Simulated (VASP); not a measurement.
# MgS (Niningerite): energy above the lowest point, EXX+RPA against volume, fitted and tested on a withheld row

System: MgS (Niningerite), 1 S and 1 Mg in the cell, space group Fm-3m. From the study “RPA total energies of MgS (Niningerite)”.

Method: exact exchange and RPA correlation on PBE orbitals, beside r2SCAN, beside HSE06; plane waves and PAW (VASP 6.6.1). PBE puts the volume 1.6 % above EXX+RPA, at roughly 1/19 of its cost. r2SCAN puts the volume 0.26 % below EXX+RPA, at roughly 1/6 of its cost. HSE06 puts the volume 0.54 % below EXX+RPA, at roughly 1/4 of its cost. Exact exchange and correlation are taken on one coarse mesh and aren't self-consistent; the correlation energy is extrapolated in the response cutoff by the program, which at the first volume adds -369 meV an atom to the value at the highest cutoff and varies with the volume; a small fit error says nothing about that part. NBANDS follows the largest plane-wave count of any k point, which rises in steps with the volume.

Computed values, one withheld:

```csv
volume (Å³/atom),"energy above the lowest point, EXX+RPA (meV/atom)"
16.553,19.36
17.081,4.37
17.61,0.00
18.138,?
18.666,13.75
```

What energy above the lowest point, EXX+RPA should the row at volume = 18.138 Å³/atom hold? Fit a suitable law to the other rows.

**Law.** Energy against volume follows the Birch–Murnaghan form, which is a polynomial in the Eulerian strain: second order (which fixes B′ at 4), a parabola in t = (V/17.61)^(−2/3) − 1. In symbols, E = c0 + c1 t + c2 t², with energy above the lowest point, EXX+RPA in meV/atom.

**Fit.** Least squares on 4 rows gives c0 = -0.23736, c1 = 26.1052 and c2 = 10361.3.

```csv
volume (Å³/atom),t,computed,fit,computed − fit
16.553,0.04213,19.36,19.253,0.107
17.081,0.020542,4.37,4.671,-0.301
17.61,0,0.00,-0.237,0.237
18.666,-0.03808,13.75,13.794,-0.044
```

The slope vanishes at t = -0.00126, so the minimum lies at V = 17.61 × (1 + t)^(−3/2) = 17.64 Å³/atom. There B = V d²E/dV² = (4/9)(1 + t)² (d²E/dt²) / V = 83.4 GPa.

**Prediction.** At volume = 18.138 Å³/atom, t = -0.019502, so the law predicts 3.194 meV/atom. The computed value is 3.41 meV/atom, 0.216 above the prediction. The row lies between fitted rows, so this is an interpolation.

Measured cost of this study's runs, whether or not they are used above (VASP, PBE, MgS, 2 atoms, k-mesh 4×4×4, cutoff 350 eV), all on 8 MPI ranks of Intel Xeon Platinum 8259CL at 2.50GHz (Skylake/Cascade Lake), shared host:

| run | bands | screening cutoff | runs | wall time |
| --- | --- | --- | --- | --- |
| SCF | – | – | 9 | 1.6 to 3.2 s each |
| empty bands | – | – | 5 | 2.2 to 4.2 s each |
| ALGO = ACFDT | 528 | 200 eV | 2 | 32 to 44 s each |
| ALGO = ACFDT | 544 | 200 eV | 1 | 29 s |
| ALGO = ACFDT | 560 | 200 eV | 1 | 35 s |
| ALGO = ACFDT | 568 | 200 eV | 1 | 34 s |

Each time is that of one step. Some steps read the files of earlier runs, which need not all be listed here.

[Lines on the potential files, build, host, timing and source positions are cut from VASP's logs without a mark.]

[Logs are printed without paths, hosts, clocks, repeated set-up lines and the standing remarks that a program may print on its own settings, such as how far it seeks lower states.]

[Hosts, paths, dates, database ids (printed as entryN), source tags and the programs' standing remarks are cut or masked in the printed files.]

[Pressures printed for these runs are not shown converged in the cutoff: they can be off by several GPa and have the wrong sign.]
